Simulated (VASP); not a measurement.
## RhPb: cell size against the level of theory

Aim: relax RhPb at several levels and hold each cell against experiment. The levels: PBEsol, LDA, PBE, r2SCAN and PBEsol + D3(BJ). The start is a cell from a database of measured crystal structures.

Method: PBEsol; plane waves and PAW (Rh_pv, Pb_d), in the first sound run; inputs show where later runs differ, in VASP 6.6.1.

### 1. The starting structure

Before any relaxation, the start is as follows. It takes space group P6/mmm (No. 191, hexagonal). The conventional cell has a = 5.678 Å, b = 5.678 Å, c = 4.428 Å, α = 90.00°, β = 90.00°, γ = 120.00°. Rh has 6 Pb at 2.75 to 2.84 Å and 4 Rh at 2.84 Å nearest. Pb has 6 Rh at 2.75 Å nearest. Nearest to Pb lie 6 Rh at 2.84 Å. Farther neighbours are not listed.

As a file:

```cif
data_structure
_symmetry_space_group_name_H-M 'P 1'
_symmetry_Int_Tables_number 1
_cell_length_a 5.6780
_cell_length_b 5.6780
_cell_length_c 4.4280
_cell_angle_alpha 90.000
_cell_angle_beta 90.000
_cell_angle_gamma 120.000
_cell_volume 123.63
loop_
_atom_site_label
_atom_site_type_symbol
_atom_site_fract_x
_atom_site_fract_y
_atom_site_fract_z
_atom_site_occupancy
Rh1 Rh 0.50000 0.00000 0.00000 1
Rh2 Rh 0.50000 0.50000 0.00000 1
Rh3 Rh 0.00000 0.50000 0.00000 1
Pb4 Pb 0.33333 0.66667 0.50000 1
Pb5 Pb 0.66667 0.33333 0.50000 1
Pb6 Pb 0.00000 0.00000 0.00000 1
```

### 2. Relaxation with PBEsol

Properties are meant for the cell that this level of theory prefers, so cell and atoms are relaxed first (ISIF = 3) until forces and stress are small; EDIFFG sets the threshold. PBEsol restores the gradient expansion of exchange and is tuned for the cells of solids.

Input file INCAR:

```
SYSTEM = RhPb
PREC = Accurate
ENCUT = 520
EDIFF = 1E-06
NELM = 100
ISMEAR = -1
SIGMA = 0.05
LREAL = .FALSE.
ALGO = Normal
GGA = PS
NBANDS = 53
LASPH = .TRUE.
LORBIT = 11
LWAVE = .FALSE.
LCHARG = .FALSE.
KPAR = 2
IBRION = 2
NSW = 60
ISIF = 3
EDIFFG = -0.01
```

Input file POSCAR:

```
RhPb
1.0
    5.6780000000      0.0000000000      0.0000000000
   -2.8390000000      4.9172922427      0.0000000000
    0.0000000000      0.0000000000      4.4280000000
Rh Pb
3 3
Direct
    0.5000000000      0.0000000000      0.0000000000
    0.5000000000      0.5000000000      0.0000000000
    0.0000000000      0.5000000000      0.0000000000
    0.3333333333      0.6666666667      0.5000000000
    0.6666666667      0.3333333333      0.5000000000
    0.0000000000      0.0000000000      0.0000000000
```

Input file KPOINTS:

```
Automatic mesh
0
Gamma
5 5 5
0 0 0
```

Potentials, in the order of the species: Rh_pv and Pb_d (PBE family, release 64).

On the command line:

```sh
$ mpirun -np 2 vasp_std
```

What it wrote:

```text
[banner, memory and clock lines left out]
running    2 mpi-ranks, on    1 nodes
 distrk:  each k-point on    1 cores,    2 groups
 distr:  one band on    1 cores,    1 groups

 POSCAR found type information on POSCAR RhPb
 POSCAR found :  2 types and       6 ions
|                                                                             |
|               ----> ADVICE to this user running VASP <----                  |
|                                                                             |
|     You enforced a specific xc type in the INCAR file but a different       |
|     [... a line on the potential file left out ...]
|     I HOPE YOU KNOW WHAT YOU ARE DOING!                                     |
|                                                                             |

 LDA part: xc-table for (Slater+PW92), standard interpolation
 POSCAR, INCAR and KPOINTS ok, starting setup
 FFT: planning ... GRIDC
 FFT: planning ... GRID_SOFT
 FFT: planning ... GRID
 WAVECAR not read
 entering main loop
       N       E                     dE             d eps       ncg     rms          rms(c)
DAV:   1     0.125748758711E+04    0.12575E+04   -0.45943E+04  1630   0.208E+03
DAV:   2     0.996105500756E+02   -0.11579E+04   -0.11284E+04  1590   0.630E+02
DAV:   3    -0.308357086977E+02   -0.13045E+03   -0.12368E+03  1722   0.230E+02
DAV:   4    -0.379350866001E+02   -0.70994E+01   -0.69715E+01  2036   0.538E+01
DAV:   5    -0.381722643841E+02   -0.23718E+00   -0.23699E+00  2166   0.965E+00    0.124E+01
DAV:   6    -0.371283035529E+02    0.10440E+01   -0.13461E+00  1931   0.937E+00    0.590E+00
DAV:   7    -0.368466727426E+02    0.28163E+00   -0.82863E-01  2023   0.642E+00    0.120E+00
DAV:   8    -0.368411126522E+02    0.55601E-02   -0.12560E-01  1839   0.276E+00    0.485E-01
DAV:   9    -0.368375036550E+02    0.36090E-02   -0.19160E-02  1928   0.145E+00    0.109E-01
DAV:  10    -0.368375470621E+02   -0.43407E-04   -0.24323E-03  2088   0.582E-01    0.530E-02
DAV:  11    -0.368375756231E+02   -0.28561E-04   -0.27556E-04  2030   0.114E-01    0.125E-02
DAV:  12    -0.368375798487E+02   -0.42256E-05   -0.22098E-05  1832   0.584E-02    0.770E-03
DAV:  13    -0.368375795361E+02    0.31264E-06   -0.40870E-06  1412   0.130E-02
   1 F= -.36837580E+02 E0= -.36828440E+02  d E =-.368376E+02
 curvature:   0.00 expect dE= 0.000E+00 dE for cont linesearch  0.000E+00
 trial: gam= 0.00000 g(F)=  0.341E-48 g(S)=  0.781E-02 ort = 0.000E+00 (trialstep = 0.100E+01)
 search vector abs. value=  0.781E-02
 bond charge predicted
       N       E                     dE             d eps       ncg     rms          rms(c)
DAV:   1    -0.369302346345E+02   -0.92655E-01   -0.26935E+00  1705   0.116E+01    0.186E+00
DAV:   2    -0.368672014120E+02    0.63033E-01   -0.29414E-01  1772   0.455E+00    0.864E-01
DAV:   3    -0.368476153297E+02    0.19586E-01   -0.53122E-02  2022   0.182E+00    0.461E-01
DAV:   4    -0.368408133548E+02    0.68020E-02   -0.17052E-02  2074   0.960E-01    0.910E-02
DAV:   5    -0.368408481372E+02   -0.34782E-04   -0.20940E-03  1972   0.356E-01    0.421E-02
DAV:   6    -0.368408530044E+02   -0.48672E-05   -0.17182E-04  2039   0.933E-02    0.131E-02
DAV:   7    -0.368408551903E+02   -0.21859E-05   -0.13960E-05  1803   0.222E-02    0.508E-03
DAV:   8    -0.368408554582E+02   -0.26793E-06   -0.78494E-07   889   0.771E-03
   2 F= -.36840855E+02 E0= -.36832207E+02  d E =-.327592E-02
[...]
3 F= -.36840967E+02 E0= -.36832263E+02  d E =-.338769E-02
[...]
4 F= -.36840943E+02 E0= -.36832303E+02  d E =0.237940E-04
 trial-energy change:    0.000024  1 .order    0.000009   -0.001268    0.001286
 step:   0.4732(harm=  0.4818)  dis= 0.00000  next Energy=   -36.841275 (dE=-0.308E-03)
 bond charge predicted
       N       E                     dE             d eps       ncg     rms          rms(c)
DAV:   1    -0.368515918689E+02   -0.10648E-01   -0.21535E-01  1789   0.403E+00    0.699E-01
DAV:   2    -0.368443496158E+02    0.72423E-02   -0.58474E-02  1683   0.171E+00    0.333E-01
DAV:   3    -0.368415588104E+02    0.27908E-02   -0.82406E-03  1890   0.714E-01    0.105E-01
DAV:   4    -0.368412657091E+02    0.29310E-03   -0.13691E-03  1999   0.307E-01    0.269E-02
DAV:   5    -0.368412716058E+02   -0.58967E-05   -0.18802E-04  2035   0.127E-01    0.185E-02
DAV:   6    -0.368412689504E+02    0.26554E-05   -0.26487E-05  2009   0.399E-02    0.421E-03
DAV:   7    -0.368412694412E+02   -0.49078E-06   -0.22854E-06  1166   0.126E-02
   5 F= -.36841269E+02 E0= -.36832602E+02  d E =-.302218E-03
 curvature:  -0.28 expect dE=-0.439E-06 dE for cont linesearch -0.120E-06
 trial: gam=-0.02694 g(F)=  0.255E-47 g(S)=  0.154E-05 ort = 0.255E-04 (trialstep = 0.871E+00)
 search vector abs. value=  0.129E-05
 reached required accuracy - stopping structural energy minimisation
```

The job ended after 3.4 min (2 MPI ranks of AMD EPYC 7R43, shared host; peak memory 0.52 GiB).

The logs omit lines about the potential files and the build; timing stands in the text.

OUTCAR, selected parts (step 2):

```text
ion  position               nearest neighbor table
   1  0.500  0.000  0.000-   4 2.75   5 2.75   4 2.75   5 2.75   6 2.84   6 2.84   2 2.84   2 2.84
                             3 2.84   3 2.84
   2  0.500  0.500  0.000-   4 2.75   5 2.75   4 2.75   5 2.75   3 2.84   3 2.84   6 2.84   1 2.84
                             1 2.84   6 2.84
   3  0.000  0.500  0.000-   4 2.75   5 2.75   4 2.75   5 2.75   2 2.84   2 2.84   6 2.84   6 2.84
                             1 2.84   1 2.84
   4  0.333  0.667  0.500-   3 2.75   3 2.75   1 2.75   1 2.75   2 2.75   2 2.75   5 3.28   5 3.28
                             5 3.28   6 3.96   6 3.96   6 3.96   6 3.96   6 3.96   6 3.96
   5  0.667  0.333  0.500-   3 2.75   3 2.75   1 2.75   1 2.75   2 2.75   2 2.75   4 3.28   4 3.28
                             4 3.28   6 3.96   6 3.96   6 3.96   6 3.96   6 3.96   6 3.96
   6  0.000  0.000  0.000-   1 2.84   1 2.84   3 2.84   3 2.84   2 2.84   2 2.84   5 3.96   4 3.96
                             5 3.96   4 3.96   5 3.96   4 3.96   4 3.96   5 3.96   4 3.96   4 3.96

  LATTYP: Found a hexagonal cell.
 ALAT       =     5.6780000000
 C/A-ratio  =     0.7798520606

 Subroutine GETGRP returns: Found 24 space group operations
 (whereof 24 operations were pure point group operations)

The static configuration has the point symmetry D_6h.

 Found     15 irreducible k-points:

   k-points           NKPTS =     15   k-points in BZ     NKDIM =     15   number of bands    NBANDS=     53

   dimension x,y,z NGX =    42 NGY =   42 NGZ =   36
   dimension x,y,z NGXF=    84 NGYF=   84 NGZF=   72

   ENCUT  =  520.0 eV  38.22 Ry    6.18 a.u.  10.56 10.56  8.23*2*pi/ulx,y,z

   NELECT =      87.0000    total number of electrons

 k-points in reciprocal lattice and weights: Automatic mesh
   0.00000000  0.00000000  0.00000000       0.008
   0.20000000 -0.00000000  0.00000000       0.048
   0.40000000 -0.00000000  0.00000000       0.048
   0.20000000  0.20000000  0.00000000       0.048
   0.40000000  0.20000000  0.00000000       0.048
   0.00000000  0.00000000  0.20000000       0.016
   0.20000000 -0.00000000  0.20000000       0.096
   0.40000000 -0.00000000  0.20000000       0.096
   0.20000000  0.20000000  0.20000000       0.096
[...]
0.20000000  0.20000000  0.40000000       0.096
   0.40000000  0.20000000  0.40000000       0.096

 average (electrostatic) potential at core
       1 -72.5057       2 -72.5057       3 -72.5057       4 -87.8799       5 -87.8799
       6 -88.0439

 E-fermi :   9.0457

 k-point     1 :       0.0000    0.0000    0.0000
  band No.  band energies     occupation
    ...
     39       8.2119      2.00000
     40       8.2860      2.00000
     41       8.2860      2.00000
     42       8.3317      2.00000
     43       8.3317      2.00000
     44       9.1445      0.24352
     45       9.8481      0.00000
     46      11.2408      0.00000
     47      11.2408      0.00000
     48      12.1607      0.00000
    ...

 k-point     2 :       0.2000   -0.0000    0.0000
  band No.  band energies     occupation
    ...
     39       8.0603      2.00000
     40       8.2581      2.00000
     41       8.3127      2.00000
     42       8.5179      1.99995
     43       9.0936      0.55492
     44       9.8490      0.00000
     45       9.9079      0.00000
     46      11.4434      0.00000
     47      11.4732      0.00000
     48      12.2659      0.00000
    ...

 k-point     3 :       0.4000   -0.0000    0.0000
  band No.  band energies     occupation
    ...
     38       7.1650      2.00000
     39       7.6734      2.00000
     40       7.9456      2.00000
     41       8.2591      2.00000
     42       8.3042      2.00000
     43       9.9898      0.00000
     44      10.1897      0.00000
     45      10.3995      0.00000
     46      11.2071      0.00000
     47      11.8416      0.00000
    ...

  Total        0.0091886      0.0091886      0.0047554      0.0000000      0.0000000      0.0000000
  in kB        0.1193278      0.1193278      0.0617561      0.0000000      0.0000000      0.0000000
  external PRESSURE =       0.1001372 kB  Pullay stress =       0.0000000 kB

  energy-cutoff  :      520.00
  volume of cell :      123.37
      direct lattice vectors                 reciprocal lattice vectors
     5.656815742 -0.000000000  0.000000000     0.176777899  0.102062767 -0.000000000
    -2.828407871  4.898946137  0.000000000     0.000000000  0.204125535 -0.000000000
    -0.000000000  0.000000000  4.451886868    -0.000000000 -0.000000000  0.224623857

 POSITION                                       TOTAL-FORCE (eV/Angst)
 -----------------------------------------------------------------------------------
     -0.00000      4.89895      0.00000         0.000000     -0.000000      0.000000
      1.41420      2.44947      0.00000         0.000000     -0.000000      0.000000
     -1.41420      2.44947      0.00000         0.000000     -0.000000      0.000000
     -0.00000      3.26596      2.22594         0.000000     -0.000000     -0.000000
      2.82841      1.63298      2.22594        -0.000000      0.000000      0.000000
     -2.82841      4.89895      0.00000         0.000000     -0.000000      0.000000
 -----------------------------------------------------------------------------------
    total drift:                                0.000000      0.000000     -0.000000

  FREE ENERGIE OF THE ION-ELECTRON SYSTEM (eV)
  ---------------------------------------------------
  free  energy   TOTEN  =       -36.8412694412 eV

  energy  without entropy=      -36.8239355153  energy(sigma->0) =      -36.83260248

 reached required accuracy - stopping structural energy minimisation

 total charge
# of ion       s       p       d       tot
------------------------------------------
    1        0.314   6.221   7.325  13.860
    2        0.314   6.221   7.325  13.860
    3        0.314   6.221   7.325  13.860
    4        1.237   0.996   9.864  12.097
    5        1.237   0.996   9.864  12.097
    6        1.267   0.861   9.851  11.979
--------------------------------------------------
tot          4.682  21.517  51.553  77.752

[... 3 further parts left out ...]
```

CONTCAR:

```
RhPb
   1.00000000000000
     5.6568157415295968   -0.0000000000000000    0.0000000000000000
    -2.8284078707647984    4.8989461367041613    0.0000000000000000
    -0.0000000000000000    0.0000000000000000    4.4518868679261674
  Rh              Pb
     3     3
Direct
     0.5000000000000000    1.0000000000000000    0.0000000000000000
     0.5000000000000000    0.5000000000000000    0.0000000000000000
     0.0000000000000000    0.5000000000000000    0.0000000000000000
     0.3333333332999970    0.6666666667000030    0.5000000000000000
     0.6666666667000030    0.3333333332999970    0.5000000000000000
     0.0000000000000000    1.0000000000000000    0.0000000000000000
```

This run has no spin polarisation. Its electron count is odd, so without a moment it is a metal by construction. The k-mesh is coarse for a metal. The PAW data sets were made with PBE, which is usual practice but a small mismatch for other functionals. The run keeps the 24 symmetry operations of its start, so it cannot find a distortion of lower symmetry.

The steps of the relaxation:

```tsv
step	energy less that of the first step (eV)	largest force (eV/Å)	pressure (GPa)	volume (Å³)
1	0.0000	0.0000	-0.26	123.63
2	-0.0033	0.0000	0.38	123.02
3	-0.0034	0.0000	0.29	123.11
4	-0.0034	0.0000	-0.27	123.64
5	-0.0037	0.0000	0.01	123.37
```

```tsv
conventional cell, symmetrised	before	after	change
a (Å)	5.678	5.657	-0.4 %
b (Å)	5.678	5.657	-0.4 %
c (Å)	4.428	4.452	+0.5 %
volume (Å³/atom)	20.61	20.56	-0.2 %
```

The relaxed structure:

```xyz
6
Lattice="5.6568 0.0000 0.0000 -2.8284 4.8989 0.0000 0.0000 0.0000 4.4519" Properties=species:S:1:pos:R:3 pbc="T T T"
Rh    2.8284    0.0000    0.0000
Rh    1.4142    2.4495    0.0000
Rh   -1.4142    2.4495    0.0000
Pb    0.0000    3.2660    2.2259
Pb    2.8284    1.6330    2.2259
Pb    0.0000    0.0000    0.0000
```

This step gave:

```
electrons                       : 87
bands                           : 53
irreducible k-points            : 15
symmetry operations             : 24
free energy (TOTEN)             : -36.84 eV
energy at zero smearing         : -36.83 eV
Fermi energy                    : 9.046 eV
pressure                        : 0.01001 GPa
metallic                        : yes
SCF cycles over all ionic steps : 41
```

It ends with forces that vanish by symmetry and a pressure of 0.01 GPa. The volume lies -0.2 % from that of the database's start, which holds the thermal and zero-point expansion of its experiment. The conventional cell has a = 5.657 and c = 4.452 Å.

[end of part 1 of 3]

[Lines on the potential files, build, host, timing and source positions are cut from VASP's logs without a mark.]

[Logs are printed without paths, hosts, clocks, repeated set-up lines and the standing remarks that a program may print on its own settings, such as how far it seeks lower states.]

[Hosts, paths, dates, database ids (printed as entryN), source tags and the programs' standing remarks are cut or masked in the printed files.]

[A measured line is paired with the nearest computed mode of its activity, which favours agreement.]

[In band tables of VASP the shares of atoms and orbitals are scaled to a sum of 1 inside the atoms' spheres.]
